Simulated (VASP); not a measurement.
# MoSe2 with PBE + D3(BJ): from relaxation to properties, part 5 of 9

How well does PBE + D3(BJ) reproduce what experiment finds for MoSe2? The cell is relaxed first, and properties follow on it. The start is a cell from a database of measured crystal structures.

VASP 6.6.1, plane waves and PAW; the level of theory is named at each step.

So far, gap on the k-mesh (eV): step 2 (relaxing cell and atoms (PBE + D3(BJ))) 0.822; step 3 (second relaxation) 0.822; step 6 (density of states (PBE + D3(BJ))) 0.752. The relaxed cell has a = 3.275, c = 12.697 Å (conventional setting).

The database entry behind the starting cell has ideal inner coordinates that were not refined, so it need not match the best structure at ambient conditions.

## 8. Response to an electric field (PBE + D3(BJ))

Level of this step: PBE with D3(BJ); plane waves and PAW (Mo_sv, Se) (VASP).

The response to a static field gives the electronic dielectric tensor and the Born charges. It needs tightly converged orbitals, hence the small EDIFF.

Input file INCAR:

```
SYSTEM = MoSe2
PREC = Accurate
ENCUT = 400
EDIFF = 1E-08
NELM = 100
ISMEAR = 0
SIGMA = 0.01
LREAL = .FALSE.
ALGO = Normal
GGA = PE
IVDW = 12
NBANDS = 32
LASPH = .TRUE.
LORBIT = 11
LWAVE = .FALSE.
LCHARG = .FALSE.
KPAR = 4
LEPSILON = .TRUE.
```

Input file POSCAR:

```
MoSe2
1.0
    3.2752663999      0.0000000000      0.0000000000
   -1.6376332000      2.8364639065      0.0000000000
    0.0000000000      0.0000000000     12.6966344002
Mo Se
2 4
Direct
    0.3333333333      0.6666666667      0.2500000000
    0.6666666667      0.3333333333      0.7500000000
    0.3333333333      0.6666666667      0.6180149227
    0.6666666667      0.3333333333      0.1180149227
    0.3333333333      0.6666666667      0.8819850773
    0.6666666667      0.3333333333      0.3819850773
```

Input file KPOINTS:

```
Automatic mesh
0
Gamma
18 18 4
0 0 0
```

The projector-augmented-wave data sets are Mo_sv and Se (PBE family, release 64).

The run is started by

```
$ mpirun -np 4 vasp_std
```

What it wrote:

```text
[... set-up lines as in an earlier step ...]
 entering main loop
       N       E                     dE             d eps       ncg     rms          rms(c)
DAV:   1     0.374168114311E+03    0.37417E+03   -0.25540E+04  8168   0.124E+03
DAV:   2    -0.216146930311E+02   -0.39578E+03   -0.38525E+03  8880   0.339E+02
DAV:   3    -0.413517445451E+02   -0.19737E+02   -0.19488E+02  9080   0.660E+01
DAV:   4    -0.417133065801E+02   -0.36156E+00   -0.36043E+00  8632   0.862E+00
DAV:   5    -0.417213387752E+02   -0.80322E-02   -0.80268E-02  9184   0.112E+00    0.252E+01
DAV:   6    -0.405195715789E+02    0.12018E+01   -0.13818E+01  7632   0.198E+01    0.757E+00
DAV:   7    -0.401636940776E+02    0.35588E+00   -0.90462E+00  7776   0.140E+01    0.670E+00
DAV:   8    -0.397918550964E+02    0.37184E+00   -0.14098E+00  8576   0.626E+00    0.176E+00
DAV:   9    -0.397970843698E+02   -0.52293E-02   -0.13431E-01  9208   0.179E+00    0.101E+00
DAV:  10    -0.397920904193E+02    0.49940E-02   -0.29202E-02  8736   0.999E-01    0.135E-01
DAV:  11    -0.397923251281E+02   -0.23471E-03   -0.10856E-03  8784   0.172E-01    0.571E-02
DAV:  12    -0.397923066024E+02    0.18526E-04   -0.25864E-04  8872   0.919E-02    0.164E-02
DAV:  13    -0.397923216401E+02   -0.15038E-04   -0.41991E-05  8512   0.341E-02    0.150E-02
DAV:  14    -0.397923218476E+02   -0.20754E-06   -0.94822E-06  9032   0.165E-02    0.252E-03
DAV:  15    -0.397923218944E+02   -0.46744E-07   -0.31469E-07  7848   0.264E-03    0.323E-03
DAV:  16    -0.397923218868E+02    0.75306E-08   -0.17659E-07  9176   0.224E-03    0.284E-04
DAV:  17    -0.397923218877E+02   -0.91040E-09   -0.59322E-09  5744   0.374E-04
   1 F= -.42678725E+02 E0= -.42678725E+02  d E =-.360756E-25
 Linear response reoptimize wavefunctions to high precision
DAV:   1    -0.397923218923E+02    0.28864E+01   -0.97074E-10  5384   0.167E-04
DAV:   2    -0.397923218923E+02   -0.20918E-10   -0.16543E-10  5008   0.603E-05
 Linear response G [H, r] |phi>, progress :
  Direction:   1
       N       E                     dE             d eps       ncg     rms
RMM:   1    -0.270191878646E+03   -0.27019E+03    0.44484E+02 12345   0.217E+02
RMM:   2    -0.245455356680E+03    0.24737E+02   -0.14963E+02 11104   0.518E+01
RMM:   3    -0.247548318224E+03   -0.20930E+01   -0.13678E+01 13482   0.126E+01
RMM:   4    -0.247720607486E+03   -0.17229E+00   -0.13000E+00 14272   0.296E+00
RMM:   5    -0.247734068890E+03   -0.13461E-01   -0.12592E-01 14535   0.952E-01
RMM:   6    -0.247736255499E+03   -0.21866E-02   -0.18629E-02 14756   0.333E-01
RMM:   7    -0.247736442527E+03   -0.18703E-03   -0.46822E-03 15066   0.803E-02
RMM:   8    -0.247736483772E+03   -0.41244E-04   -0.32697E-04 15656   0.292E-02
RMM:   9    -0.247736483683E+03    0.88455E-07   -0.20670E-03 15606   0.135E-02
RMM:  10    -0.247736480547E+03    0.31364E-05   -0.40159E-04 15724   0.795E-03
RMM:  11    -0.247736469137E+03    0.11410E-04   -0.10275E-04 15649   0.564E-03
RMM:  12    -0.247736465271E+03    0.38664E-05    0.19076E-04 15529   0.474E-03
RMM:  13    -0.247736457505E+03    0.77660E-05    0.57742E-05 15141   0.434E-03
RMM:  14    -0.247736461033E+03   -0.35285E-05    0.14234E-04 14521   0.416E-03
RMM:  15    -0.247736460672E+03    0.36102E-06    0.25878E-04 13785   0.408E-03
RMM:  16    -0.247736472033E+03   -0.11360E-04    0.66817E-05 13465   0.404E-03
 Linear response G [H, r] |phi>, progress :
  Direction:   2
       N       E                     dE             d eps       ncg     rms
RMM:   1    -0.276240691197E+03   -0.27624E+03    0.32886E+02 12584   0.218E+02
RMM:   2    -0.259413929291E+03    0.16827E+02   -0.15483E+02 11505   0.516E+01
RMM:   3    -0.261857281015E+03   -0.24434E+01   -0.14120E+01 13458   0.126E+01
RMM:   4    -0.262040741427E+03   -0.18346E+00   -0.12934E+00 14434   0.298E+00
RMM:   5    -0.262053346115E+03   -0.12605E-01   -0.12455E-01 14802   0.951E-01
RMM:   6    -0.262055393663E+03   -0.20475E-02   -0.14632E-02 15014   0.329E-01
RMM:   7    -0.262055559320E+03   -0.16566E-03   -0.21680E-03 15149   0.768E-02
RMM:   8    -0.262055588685E+03   -0.29365E-04    0.19736E-04 15710   0.271E-02
RMM:   9    -0.262055590506E+03   -0.18213E-05    0.30875E-04 15801   0.127E-02
RMM:  10    -0.262055579224E+03    0.11282E-04   -0.43976E-04 15816   0.752E-03
RMM:  11    -0.262055586907E+03   -0.76827E-05   -0.36389E-04 15613   0.541E-03
RMM:  12    -0.262055574619E+03    0.12288E-04   -0.29515E-04 15498   0.462E-03
RMM:  13    -0.262055585574E+03   -0.10955E-04   -0.27023E-04 15079   0.427E-03
RMM:  14    -0.262055571178E+03    0.14396E-04   -0.12758E-04 14401   0.412E-03
RMM:  15    -0.262055580048E+03   -0.88705E-05   -0.24591E-04 13715   0.406E-03
RMM:  16    -0.262055571976E+03    0.80718E-05   -0.28925E-04 13445   0.403E-03
 Linear response G [H, r] |phi>, progress :
  Direction:   3
       N       E                     dE             d eps       ncg     rms
RMM:   1    -0.273542291353E+03   -0.27354E+03    0.50314E+02 12707   0.223E+02
RMM:   2    -0.253055238974E+03    0.20487E+02   -0.17248E+02 11420   0.492E+01
RMM:   3    -0.255428453440E+03   -0.23732E+01   -0.16219E+01 13198   0.123E+01
RMM:   4    -0.255632847989E+03   -0.20439E+00   -0.15790E+00 13805   0.303E+00
RMM:   5    -0.255649118168E+03   -0.16270E-01   -0.15507E-01 14213   0.956E-01
RMM:   6    -0.255650950038E+03   -0.18319E-02   -0.18032E-02 14603   0.329E-01
RMM:   7    -0.255651122041E+03   -0.17200E-03   -0.47721E-03 14718   0.774E-02
RMM:   8    -0.255651173855E+03   -0.51813E-04   -0.18667E-03 14472   0.275E-02
RMM:   9    -0.255651168790E+03    0.50641E-05   -0.10665E-03 14553   0.131E-02
RMM:  10    -0.255651178849E+03   -0.10059E-04   -0.72379E-04 14319   0.789E-03
RMM:  11    -0.255651176426E+03    0.24230E-05   -0.42370E-04 13963   0.589E-03
RMM:  12    -0.255651176478E+03   -0.52056E-07   -0.66247E-04 13915   0.509E-03
RMM:  13    -0.255651174213E+03    0.22652E-05   -0.28584E-04 13329   0.473E-03
RMM:  14    -0.255651177854E+03   -0.36404E-05   -0.70510E-04 12809   0.458E-03
RMM:  15    -0.255651174485E+03    0.33686E-05   -0.52420E-05 12392   0.448E-03
RMM:  16    -0.255651170760E+03    0.37251E-05   -0.58381E-05 12136   0.443E-03
 Linear response to external field (no local field effect), progress :
  Direction:   1
       N       E                     dE             d eps       ncg     rms          rms(c)
RMM:   1    -0.493436527966E+01   -0.49344E+01   -0.31404E+01 16154   0.787E+00
RMM:   2    -0.544735011997E+01   -0.51298E+00   -0.36518E-01 11799   0.152E+00
RMM:   3    -0.545872755529E+01   -0.11377E-01   -0.43941E-02 12266   0.342E-01
RMM:   4    -0.545924173801E+01   -0.51418E-03   -0.25724E-03 13107   0.811E-02
[...]
RMM:  13    -0.545927976692E+01   -0.10885E-08   -0.42794E-06  6073   0.422E-04
 change of polarisation eV/A/(eV/A) component  1 :    10.919    -1.173    -0.062
 dielectric tensor                  component  1 :    17.750    -1.800    -0.096
 Linear response to external field (no local field effect), progress :
  Direction:   2
       N       E                     dE             d eps       ncg     rms          rms(c)
RMM:   1    -0.508610032585E+01   -0.50861E+01   -0.31300E+01 16049   0.814E+00
RMM:   2    -0.555121265099E+01   -0.46511E+00   -0.35480E-01 11804   0.155E+00
RMM:   3    -0.556238045457E+01   -0.11168E-01   -0.42949E-02 12299   0.349E-01
RMM:   4    -0.556293960956E+01   -0.55915E-03   -0.24885E-03 13005   0.813E-02
RMM:   5    -0.556297853408E+01   -0.38925E-04   -0.15550E-04 12788   0.198E-02
RMM:   6    -0.556298128239E+01   -0.27483E-05   -0.16342E-05 12256   0.529E-03
RMM:   7    -0.556298147413E+01   -0.19174E-06   -0.74902E-06 11101   0.156E-03
RMM:   8    -0.556298149714E+01   -0.23013E-07    0.49726E-07 10292   0.722E-04
RMM:   9    -0.556298149588E+01    0.12658E-08   -0.52907E-06  8968   0.496E-04
RMM:  10    -0.556298149918E+01   -0.32973E-08   -0.18344E-06  7558   0.440E-04
RMM:  11    -0.556298150053E+01   -0.13521E-08   -0.46439E-06  6564   0.427E-04
RMM:  12    -0.556298150051E+01    0.21353E-10   -0.31553E-06  6212   0.426E-04
RMM:  13    -0.556298150137E+01   -0.86863E-09   -0.40656E-06  6160   0.426E-04
 change of polarisation eV/A/(eV/A) component  2 :    -1.173    11.126     0.059
 dielectric tensor                  component  2 :    -1.800    18.068     0.091
 Linear response to external field (no local field effect), progress :
  Direction:   3
       N       E                     dE             d eps       ncg     rms          rms(c)
RMM:   1    -0.342490656553E+01   -0.34249E+01   -0.17752E+01 15473   0.754E+00
RMM:   2    -0.374387354062E+01   -0.31897E+00   -0.21650E-01 11368   0.137E+00
RMM:   3    -0.374948454099E+01   -0.56110E-02   -0.25410E-02 12248   0.292E-01
RMM:   4    -0.374972660422E+01   -0.24206E-03   -0.14207E-03 12709   0.670E-02
RMM:   5    -0.374974796657E+01   -0.21362E-04   -0.11324E-04 12831   0.174E-02
RMM:   6    -0.374974975738E+01   -0.17908E-05   -0.17493E-05 11235   0.471E-03
RMM:   7    -0.374974988412E+01   -0.12674E-06   -0.65557E-06 10425   0.156E-03
RMM:   8    -0.374974989660E+01   -0.12484E-07   -0.80132E-06 10046   0.784E-04
RMM:   9    -0.374974989228E+01    0.43241E-08   -0.87022E-06  8612   0.580E-04
RMM:  10    -0.374974989497E+01   -0.26970E-08   -0.83758E-06  7166   0.532E-04
RMM:  11    -0.374974989891E+01   -0.39368E-08   -0.92833E-06  6374   0.521E-04
RMM:  12    -0.374974990049E+01   -0.15758E-08   -0.89444E-06  6176   0.519E-04
RMM:  13    -0.374974989984E+01    0.65006E-09   -0.87408E-06  6142   0.519E-04
 change of polarisation eV/A/(eV/A) component  3 :    -0.062     0.059     7.499
 dielectric tensor                  component  3 :    -0.096     0.091    12.505
 Linear response to external field, progress :
  Direction:   1
       N       E                     dE             d eps       ncg     rms          rms(c)
RMM:   1    -0.501747748102E+01   -0.50175E+01   -0.31425E+01 39169   0.796E+00
RMM:   2    -0.549941225076E+01   -0.48193E+00   -0.36511E-01 28701   0.153E+00    0.443E+00
RMM:   3    -0.537561564996E+01    0.12380E+00   -0.21605E-01 28875   0.232E+00    0.241E+00
RMM:   4    -0.556722557738E+01   -0.19161E+00   -0.16646E-01 29295   0.227E+00    0.469E-01
RMM:   5    -0.562493767310E+01   -0.57712E-01   -0.83230E-03 29775   0.537E-01    0.644E-02
RMM:   6    -0.562690195773E+01   -0.19643E-02   -0.30798E-03 30467   0.125E-01    0.294E-02
RMM:   7    -0.562806859083E+01   -0.11666E-02    0.15073E-03 30441   0.447E-02    0.131E-02
RMM:   8    -0.562918898256E+01   -0.11204E-02   -0.57287E-04 29863   0.190E-02    0.448E-03
RMM:   9    -0.562939619838E+01   -0.20722E-03   -0.96862E-05 32805   0.837E-03    0.140E-03
RMM:  10    -0.562942603745E+01   -0.29839E-04    0.51859E-05 31337   0.257E-03    0.375E-04
RMM:  11    -0.562946476457E+01   -0.38727E-04   -0.12870E-05 32044   0.120E-03    0.147E-04
RMM:  12    -0.562946360028E+01    0.11643E-05   -0.12482E-05 32371   0.685E-04    0.768E-05
RMM:  13    -0.562946501498E+01   -0.14147E-05   -0.36812E-06 29622   0.481E-04    0.216E-05
RMM:  14    -0.562946474574E+01    0.26925E-06   -0.19053E-06 21650   0.420E-04    0.972E-06
 change of polarisation eV/A/(eV/A) component  1 :    10.503    -0.149    -0.050
 dielectric tensor                  component  1 :    17.112    -0.228    -0.076
 Linear response to external field, progress :
  Direction:   2
       N       E                     dE             d eps       ncg     rms          rms(c)
RMM:   1    -0.502827012399E+01   -0.50283E+01   -0.31533E+01 39441   0.796E+00
RMM:   2    -0.549990183104E+01   -0.47163E+00   -0.36132E-01 28615   0.152E+00    0.443E+00
RMM:   3    -0.537312493280E+01    0.12678E+00   -0.18986E-01 28681   0.232E+00    0.241E+00
RMM:   4    -0.556739327420E+01   -0.19427E+00   -0.16821E-01 29122   0.227E+00    0.471E-01
RMM:   5    -0.561945771283E+01   -0.52064E-01    0.18973E-02 29802   0.541E-01    0.110E-01
RMM:   6    -0.562892158486E+01   -0.94639E-02   -0.24658E-02 29686   0.154E-01    0.460E-02
RMM:   7    -0.562752916137E+01    0.13924E-02    0.32520E-05 29555   0.637E-02    0.140E-02
RMM:   8    -0.562891981810E+01   -0.13907E-02    0.66591E-04 32109   0.233E-02    0.530E-03
RMM:   9    -0.562935030307E+01   -0.43048E-03   -0.62751E-04 30501   0.727E-03    0.276E-03
RMM:  10    -0.562939930153E+01   -0.48998E-04    0.55079E-05 30612   0.392E-03    0.638E-04
RMM:  11    -0.562943546270E+01   -0.36161E-04    0.19290E-05 34021   0.156E-03    0.297E-04
RMM:  12    -0.562945897464E+01   -0.23512E-04   -0.29472E-06 31659   0.842E-04    0.788E-05
RMM:  13    -0.562946365078E+01   -0.46761E-05    0.70175E-06 30389   0.519E-04    0.292E-05
RMM:  14    -0.562946474553E+01   -0.10948E-05   -0.46663E-06 24084   0.428E-04    0.245E-05
RMM:  15    -0.562946473236E+01    0.13178E-07   -0.44926E-06 17774   0.401E-04    0.491E-06
 change of polarisation eV/A/(eV/A) component  2 :    -0.140    10.503    -0.016
 dielectric tensor                  component  2 :    -0.214    17.112    -0.025
 Linear response to external field, progress :
  Direction:   3
       N       E                     dE             d eps       ncg     rms          rms(c)
RMM:   1    -0.342490656553E+01   -0.34249E+01   -0.17752E+01 15473   0.754E+00
RMM:   2    -0.374387385320E+01   -0.31897E+00   -0.21650E-01 11357   0.137E+00    0.450E+00
RMM:   3    -0.265516183250E+01    0.10887E+01   -0.35278E+00 11966   0.497E+00    0.157E+00
RMM:   4    -0.271550390630E+01   -0.60342E-01   -0.53919E-01 12540   0.160E+00    0.921E-01
RMM:   5    -0.276962909265E+01   -0.54125E-01   -0.10291E-01 11151   0.104E+00    0.339E-01
RMM:   6    -0.278029195424E+01   -0.10663E-01   -0.21414E-02 11709   0.418E-01    0.120E-01
RMM:   7    -0.278993759117E+01   -0.96456E-02   -0.34577E-03 12489   0.155E-01    0.332E-02
RMM:   8    -0.278777632697E+01    0.21613E-02   -0.38624E-04 12149   0.426E-02    0.117E-02
RMM:   9    -0.278762491467E+01    0.15141E-03   -0.13080E-05 12806   0.136E-02    0.759E-03
RMM:  10    -0.278763096383E+01   -0.60492E-05   -0.32863E-05 11839   0.963E-03    0.190E-03
RMM:  11    -0.278769989201E+01   -0.68928E-04    0.16894E-05 13464   0.296E-03    0.805E-04
RMM:  12    -0.278770226871E+01   -0.23767E-05   -0.76477E-06 12511   0.174E-03    0.296E-04
RMM:  13    -0.278770914887E+01   -0.68802E-05   -0.46531E-07 12853   0.776E-04    0.126E-04
RMM:  14    -0.278770547135E+01    0.36775E-05    0.29687E-05 12331   0.484E-04    0.629E-05
RMM:  15    -0.278770286759E+01    0.26038E-05    0.64598E-05 11826   0.466E-04    0.345E-05
RMM:  16    -0.278769834875E+01    0.45188E-05    0.98583E-05  8214   0.396E-04    0.113E-05
RMM:  17    -0.278769897154E+01   -0.62279E-06    0.80318E-05  6704   0.383E-04    0.592E-06
 change of polarisation eV/A/(eV/A) component  3 :    -0.062     0.058     5.260
 dielectric tensor                  component  3 :    -0.095     0.088     9.069
 Born effective charges drift removed
```

The job ended after 16 min (4 MPI ranks of Intel Xeon Platinum 8488C (Sapphire Rapids), shared host; peak memory 5.8 GiB).

Parts of OUTCAR (step 8):

```text
   k-points           NKPTS =    111   k-points in BZ     NKDIM =    111   number of bands    NBANDS=     32

   NELECT =      52.0000    total number of electrons

  Total       0.01832     0.01832     0.00539    -0.00000     0.00000     0.00000
  in kB       0.24890     0.24890     0.07315    -0.00000     0.00000     0.00000
  external pressure =        0.19 kB  Pullay stress =        0.00 kB

 POSITION                                       TOTAL-FORCE (eV/Angst)
 -----------------------------------------------------------------------------------
     -0.00000      1.89098      3.17416        -0.000000      0.000000     -0.000000
      1.63763      0.94549      9.52248         0.000000     -0.000000     -0.000000
     -0.00000      1.89098      7.84671         0.000000     -0.000000     -0.009373
      1.63763      0.94549      1.49839         0.000000     -0.000000     -0.009373
     -0.00000      1.89098     11.19824         0.000000      0.000000      0.009373
      1.63763      0.94549      4.84992         0.000000      0.000000      0.009373
 -----------------------------------------------------------------------------------
    total drift:                               -0.000000      0.000000     -0.000000

 Edisp (eV)   -2.88640

 Edisp (eV)   -2.88640

 MACROSCOPIC STATIC DIELECTRIC TENSOR (including local field effects in DFT)
 ------------------------------------------------------
          17.112447    -0.000000     0.000000
          -0.000000    17.112447     0.000000
           0.000000     0.000000     9.068598
 ------------------------------------------------------

 PIEZOELECTRIC TENSOR (including local field effects)  for field in x, y, z        (C/m^2)
          XX          YY          ZZ          XY          YZ          ZX
  --------------------------------------------------------------------------------
  x     0.00000     0.00000     0.00000     0.00000     0.00000     0.00000
  y     0.00000     0.00000     0.00000     0.00000     0.00000     0.00000
  z     0.00000     0.00000     0.00000     0.00000     0.00000     0.00000

 BORN EFFECTIVE CHARGES (including local field effects) (in |e|, cummulative output)
 ---------------------------------------------------------------------------------
 ion    1
    1    -1.79910     0.00000     0.00000
    2     0.00000    -1.79910     0.00000
    3     0.00000     0.00000    -1.11952
 ion    2
    1    -1.79910     0.00000     0.00000
    2     0.00000    -1.79910     0.00000
    3     0.00000     0.00000    -1.11952
 ion    3
    1     0.89955    -0.00000     0.00000
    2    -0.00000     0.89955    -0.00000
    3    -0.00000     0.00000     0.55976
 ion    4
    1     0.89955    -0.00000     0.00000
    2    -0.00000     0.89955     0.00000
    3     0.00000    -0.00000     0.55976
 ion    5
    1     0.89955    -0.00000     0.00000
    2    -0.00000     0.89955     0.00000
    3     0.00000    -0.00000     0.55976
 ion    6
    1     0.89955    -0.00000     0.00000
    2    -0.00000     0.89955     0.00000
    3     0.00000     0.00000     0.55976

[... 7 parts as in an earlier step ...]

[... 3 further parts left out ...]
```

Energies printed during the response cycles are not total energies of the cell.

This step gave:

```
irreducible k-points   : 111
Fermi energy           : 6.849 eV
pressure               : 0.01903 GPa
conduction bottom at k : 0.2222, 0.1667, 0
gap on the k-mesh      : 0.7490 eV
```

Electronic dielectric tensor with local fields:

```
17.11  0.00  0.00
 0.00 17.11  0.00
 0.00  0.00  9.07
```

Born effective charge (e), principal values of the symmetric part by kind of site:

| atom | atoms with these values | low | middle | high | mean |
| --- | --- | --- | --- | --- | --- |
| Mo1 | 2 | -1.80 | -1.80 | -1.12 | -1.57 |
| Se3 | 4 | 0.56 | 0.90 | 0.90 | 0.79 |

In full for Mo1:

```
-1.80  0.00  0.00
 0.00 -1.80  0.00
 0.00  0.00 -1.12
```

The Born charges sum to zero; the printed set may have that rule imposed, so this is no test. Born charges and mode vectors give each infrared mode its dipole; summed over the modes, dipole squared over frequency squared adds 0.426 to the electronic 14.4, for a mean static constant of 14.9.

[end of part 5 of 9]

[Lines on the potential files, build, host, timing and source positions are cut from VASP's logs without a mark.]

[Logs are printed without paths, hosts, clocks, repeated set-up lines and the standing remarks that a program may print on its own settings, such as how far it seeks lower states.]

[Hosts, paths, dates, database ids (printed as entryN), source tags and the programs' standing remarks are cut or masked in the printed files.]

[A measured line is paired with the nearest computed mode of its activity, which favours agreement.]

[In band tables of VASP the shares of atoms and orbitals are scaled to a sum of 1 inside the atoms' spheres.]
